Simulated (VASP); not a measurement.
# TlIO3 (R3m) in VASP: relaxation of cell and atoms with PBEsol

Aim: the relaxation of cell and atoms of TlIO3 with PBEsol.

Program: VASP 6.6.1. These are calculated values, not measurements. Logs are shortened: lines on timing, memory, paths and dates and some standing lists are left out, and cuts for length are marked.

### 1 The cell of the first run

It takes space group R3m (No. 160, trigonal). Conventional cell: a = 6.302 Å, b = 6.302 Å, c = 7.966 Å, α = 90.00°, β = 90.00°, γ = 120.00°. Tl (site symmetry 3m) has 12 O at 2.94 to 3.57 Å and 8 I at 3.85 to 4.04 Å within 4.1 Å. Within 2.4 Å of I (site symmetry 3m) lie 3 O at 1.82 Å. O (site symmetry m) has 1 I at 1.82 Å within 2.4 Å.

### 2 Relaxation of cell and atoms, PBEsol

Input file INCAR:

```
SYSTEM = TlIO3
ALGO = Normal
EDIFF = 1E-7
EDIFFG = -0.01
ENCUT = 600
GGA = PS
GGA_COMPAT = .False.
IBRION = 2
ISIF = 3
ISMEAR = 1
LASPH = .True.
LCHARG = .False.
LREAL = .False.
LWAVE = .False.
NELM = 120
NELMIN = 4
NSW = 80
PREC = Accurate
SIGMA = 0.02
```

Input file KPOINTS:

```
k-points
0
Gamma
  4 4 4
  0 0 0
```

Input file POSCAR:

```
TlIO3
1.0
    3.1507925800      1.8191109400      2.6554335900
   -3.1507925800      1.8191109400      2.6554335900
    0.0000000000     -3.6382218900      2.6554335900
Tl I O
1 1 3
Direct
    0.0087508500      0.0087508500      0.0087508500
    0.5018673300      0.5018673300      0.5018673300
    0.9032876500      0.4618970900      0.4618970900
    0.4618970900      0.9032876500      0.4618970900
    0.4618970900      0.4618970900      0.9032876500
```

Potentials or basis: VASP PAW PBE potentials, release 64 (Tl_d, I, O).

Launch:

```
$ cat potpaw_PBE.64/Tl_d/POTCAR potpaw_PBE.64/I/POTCAR potpaw_PBE.64/O/POTCAR > POTCAR
$ mpirun -np 1 vasp_std > vasp.out
```

OUTCAR:

```text
SYSTEM = TlIO3
   EDIFF = 1E-7
   EDIFFG = -0.01
   ENCUT = 600
   GGA = PS
   IBRION = 2
   ISIF = 3
   ISMEAR = 1
   LASPH = .True.
   LREAL = .False.
   NELM = 120
   NELMIN = 4
   NSW = 80
   PREC = Accurate

 ion  position               nearest neighbor table
   1  0.009  0.009  0.009-   5 2.94   4 2.94   3 2.94
   2  0.502  0.502  0.502-   3 1.82   4 1.82   5 1.82   4 2.72   3 2.72   5 2.72
   3  0.903  0.462  0.462-   2 1.82   2 2.72   1 2.94
   4  0.462  0.903  0.462-   2 1.82   2 2.72   1 2.94
   5  0.462  0.462  0.903-   2 1.82   2 2.72   1 2.94

  LATTYP: Found a trigonal (rhomboedric) cell.
 ALAT       =     4.5042186942
 COS(alpha) =     0.0213425956

  Lattice vectors:

 A1 = (   3.1507925800,   1.8191109400,   2.6554335900)
 A2 = (  -3.1507925800,   1.8191109400,   2.6554335900)
 A3 = (   0.0000000000,  -3.6382218900,   2.6554335900)

Analysis of symmetry for initial positions (statically):
=====================================================================
 Subroutine PRICEL returns:
 Original cell was already a primitive cell.

 Routine SETGRP: Setting up the symmetry group for a
 trigonal (rhombohedral) supercell.

 Subroutine GETGRP returns: Found  6 space group operations
 (whereof  6 operations were pure point group operations)
 out of a pool of 12 trial point group operations.

The static configuration has the point symmetry C_3v.

Analysis of symmetry for dynamics (positions and initial velocities):
=====================================================================
 Subroutine PRICEL returns:
 Original cell was already a primitive cell.

 Routine SETGRP: Setting up the symmetry group for a
 trigonal (rhombohedral) supercell.

 Subroutine GETGRP returns: Found  6 space group operations
 (whereof  6 operations were pure point group operations)
 out of a pool of 12 trial point group operations.

The dynamic configuration has the point symmetry C_3v.

 Subroutine INISYM returns: Found  6 space group operations
 (whereof  6 operations are pure point group operations),
 and found     1 'primitive' translations

----------------------------------------------------------------------------------------

                                     Primitive cell

  volume of cell :      91.3200

  direct lattice vectors                    reciprocal lattice vectors
[... 72 lines left out ...]
   PREC   = accura    normal or accurate (medium, high low for compatibility)
   ISTART =      0    job   : 0-new  1-cont  2-samecut
   ICHARG =      2    charge: 1-file 2-atom 10-const
   ISPIN  =      1    spin polarized calculation?
   LNONCOLLINEAR =      F non collinear calculations
   LSORBIT =      F    spin-orbit coupling
   LASPH  =      T    aspherical Exc in radial PAW
   ENCUT  =  600.0 eV  44.10 Ry    6.64 a.u.   9.00  9.00  9.00*2*pi/ulx,y,z
   NELM   =    120;   NELMIN=  4; NELMDL= -5     # of ELM steps
   EDIFF  = 0.1E-06   stopping-criterion for ELM
   LREAL  =      F    real-space projection
   EDIFFG = -.1E-01   stopping-criterion for IOM
   NSW    =     80    number of steps for IOM
   IBRION =      2    ionic relax: 0-MD 1-quasi-New 2-CG
   NFREE  =      1    steps in history (QN), initial steepest desc. (CG)
   ISIF   =      3    stress and relaxation
   ISYM   =      2    0-nonsym 1-usesym 2-fastsym
   POTIM  = 0.5000    time-step for ionic-motion
   TEBEG  =    0.0;   TEEND  =   0.0 temperature during run
   PSTRESS=    0.0 pullay stress
   NELECT =      38.0000    total number of electrons
   NUPDOWN=      -1.0000    fix difference up-down
   EMIN   =  10.00;   EMAX   =-10.00  energy-range for DOS
   EFERMI =   0.00;   METHOD = LEGACY
   ISMEAR =     1;   SIGMA  =   0.02  broadening in eV -4-tet -1-fermi 0-gaus
   EFERMI_NEDOS =   21; number of points for ismear=-14 and -15
   IALGO  =     38    algorithm
   IMIX   =      4    mixing-type and parameters
     AMIX     =   0.40;   BMIX     =  1.00
     AMIX_MAG =   1.60;   BMIX_MAG =  1.00
  volume/ion in A,a.u.               =      18.26       123.25
  Fermi-wavevector in a.u.,A,eV,Ry     =   1.222215  2.309651 20.324499  1.493809
  Thomas-Fermi vector in A             =   2.357369
   LORBIT       =      0    0 simple, 1 ext, 2 COOP (PROOUT), +10 PAW based schemes
   GGA     = PS    functional components
   LHFCALC =     F    Hartree Fock is set to
   AEXX    =    0.0000 exact exchange contribution
   IVDW    =     0    specifies the selected vdW correction
   LEPSILON=     F    determine dielectric tensor
   LRPA    =     F    only Hartree local field effects (RPA)
 conjugate gradient relaxation of ions
 non-spin polarized calculation
 Methfessel and Paxton  Order N= 1 SIGMA  =   0.02
  energy-cutoff  :      600.00
  volume of cell :       91.32
 maximum number of plane-waves:      3070
   NGX = 17   NGY = 17   NGZ = 17

--------------------------------------- Ionic step        1  -------------------------------------------

 number of electron      37.9999996 magnetization

 Free energy of the ion-electron system (eV)
  ---------------------------------------------------
  ext. energy  EPLUGINS =         0.00000000
  ---------------------------------------------------
  free energy    TOTEN  =       -22.83314138 eV

  energy without entropy =      -22.83315950  energy(sigma->0) =      -22.83314742

------------------------ aborting loop because EDIFF is reached ----------------------------------------

  FORCE on cell =-STRESS in cart. coord.  units (eV):
  Direction    XX          YY          ZZ          XY          YZ          ZX
  --------------------------------------------------------------------------------------
  -------------------------------------------------------------------------------------
  Total        0.3933230      0.3933230      0.0336509      0.0000000     -0.0000000      0.0000000
  in kB        6.9007171      6.9007171      0.5903928      0.0000000     -0.0000000      0.0000000
  external PRESSURE =       4.7972757 kB  Pullay stress =       0.0000000 kB
[... 791 lines left out ...]
     22       6.8795      0.00000
     23       9.7398      0.00000

[... ionic steps 4 to 16 ...]

--------------------------------------- Ionic step       17  -------------------------------------------

 number of electron      37.9999995 magnetization

------------------------ aborting loop because EDIFF is reached ----------------------------------------
[... 73 lines left out ...]
--------------------------------------- Ionic step       19  -------------------------------------------

 number of electron      37.9999995 magnetization

 Free energy of the ion-electron system (eV)
  ---------------------------------------------------
  ext. energy  EPLUGINS =         0.00000000
  ---------------------------------------------------
  free energy    TOTEN  =       -22.86052464 eV

  energy without entropy =      -22.86054276  energy(sigma->0) =      -22.86053068

 E-fermi :   3.4751     XC(G=0):  -9.9964

 val. band max:        3.4582866186   @ k =   0.5000   0.5000   0.5000
 cond. band min:       5.7815476506   @ k =   0.5000   0.5000   0.5000
 fundamental gap:      2.3232610320
 Fermi energy:         3.4751242631
[... 368 lines left out ...]
  FREE ENERGIE OF THE ION-ELECTRON SYSTEM (eV)
  ---------------------------------------------------
  free  energy   TOTEN  =       -22.8605246429 eV

  energy  without entropy=      -22.8605427614  energy(sigma->0) =      -22.86053068

 reached required accuracy - stopping structural energy minimisation
```

OSZICAR:

```text
N       E                     dE             d eps       ncg     rms          rms(c)
DAV:   1     0.272069562482E+03    0.27207E+03   -0.21704E+04   606   0.170E+03
DAV:   2    -0.107575367926E+02   -0.28283E+03   -0.27647E+03   746   0.351E+02
DAV:   3    -0.281771736551E+02   -0.17420E+02   -0.17368E+02   703   0.883E+01
[... 171 lines left out ...]
DAV:   1    -0.228605301569E+02   -0.14853E-04   -0.18132E-03   598   0.264E-01    0.192E-02
DAV:   2    -0.228605255145E+02    0.46425E-05   -0.43243E-05   626   0.505E-02    0.592E-03
DAV:   3    -0.228605249002E+02    0.61425E-06   -0.17933E-06   766   0.100E-02    0.320E-03
DAV:   4    -0.228605246902E+02    0.20997E-06   -0.46284E-07   759   0.443E-03    0.356E-03
DAV:   5    -0.228605246429E+02    0.47318E-07   -0.36481E-08   418   0.134E-03
  19 F= -.22860525E+02 E0= -.22860531E+02  d E =-.930985E-05
```

Wall time 6.3 min (1 thread of Intel Xeon 8481C, shared host); peak memory 0.24 GiB.

Results:

```yaml
Free_energy: -22.8605 eV
Relaxed_volume: 17.56 Å³/atom
Relaxed_cell: a = 4.446 Å, b = 4.446 Å, c = 4.446 Å, α = 88.67°, β = 88.67°, γ = 88.67°
Space_group_after_relaxing_to_0.1_Å: R3m (No. 160)
Energy_gained_by_relaxing: 5.5 meV/atom
Ionic_steps: 19
Pressure_after_relaxing: 0.0 GPa
Largest_force_after_relaxing: 0.010 eV/Å
Band_gap_on_the_k_mesh: 2.32 eV
```

Forces in eV/Å, atoms in the order of the input:
```
Tl   0.000  0.000 -0.010
I    0.000  0.000 -0.007
O    0.001  0.001  0.005
O   -0.001  0.001  0.005
O    0.000 -0.002  0.005
```

Step by step:
```tsv
step	energy change (eV)	largest force (eV/Å)	pressure (GPa)	volume (Å³)
1	0.0000	0.7035	0.48	91.32
2	0.0292	1.3203	-4.00	92.04
3	-0.0106	0.0900	-1.12	91.56
4	-0.0200	0.0681	-0.73	90.23
5	-0.0265	0.0363	0.13	88.05
6	-0.0265	0.0374	0.00	88.15
7	-0.0267	0.0626	-0.16	88.17
8	-0.0267	0.0764	-0.20	88.17
9	-0.0268	0.0675	-0.18	88.15
10	-0.0270	0.0409	-0.13	88.08
11	-0.0271	0.0198	-0.02	87.93
12	-0.0271	0.0244	0.01	87.89
13	-0.0272	0.0187	0.01	87.88
14	-0.0273	0.0142	0.01	87.84
15	-0.0273	0.0334	0.01	87.76
16	-0.0274	0.0128	0.00	87.81
17	-0.0274	0.0105	0.05	87.80
18	-0.0274	0.0104	0.05	87.80
19	-0.0274	0.0098	0.04	87.82
```

Final structure:
```yaml
crystal:
  lattice:
    - [3.10704, 1.79385, 2.62596]
    - [-3.10704, 1.79385, 2.62596]
    - [0.00000, -3.58771, 2.62596]
  atoms:
    - { symbol: Tl, position: [0.00726, 0.00726, 0.00726] }
    - { symbol: I, position: [0.49967, 0.49967, 0.49967] }
    - { symbol: O, position: [0.91089, 0.45994, 0.45994] }
    - { symbol: O, position: [0.45994, 0.91089, 0.45994] }
    - { symbol: O, position: [0.45994, 0.45994, 0.91089] }
```

Caveat: the PAW data sets were made with another functional, which shifts forces and pressure a little; spin-orbit coupling is left out, which moves the levels of the heavy elements.
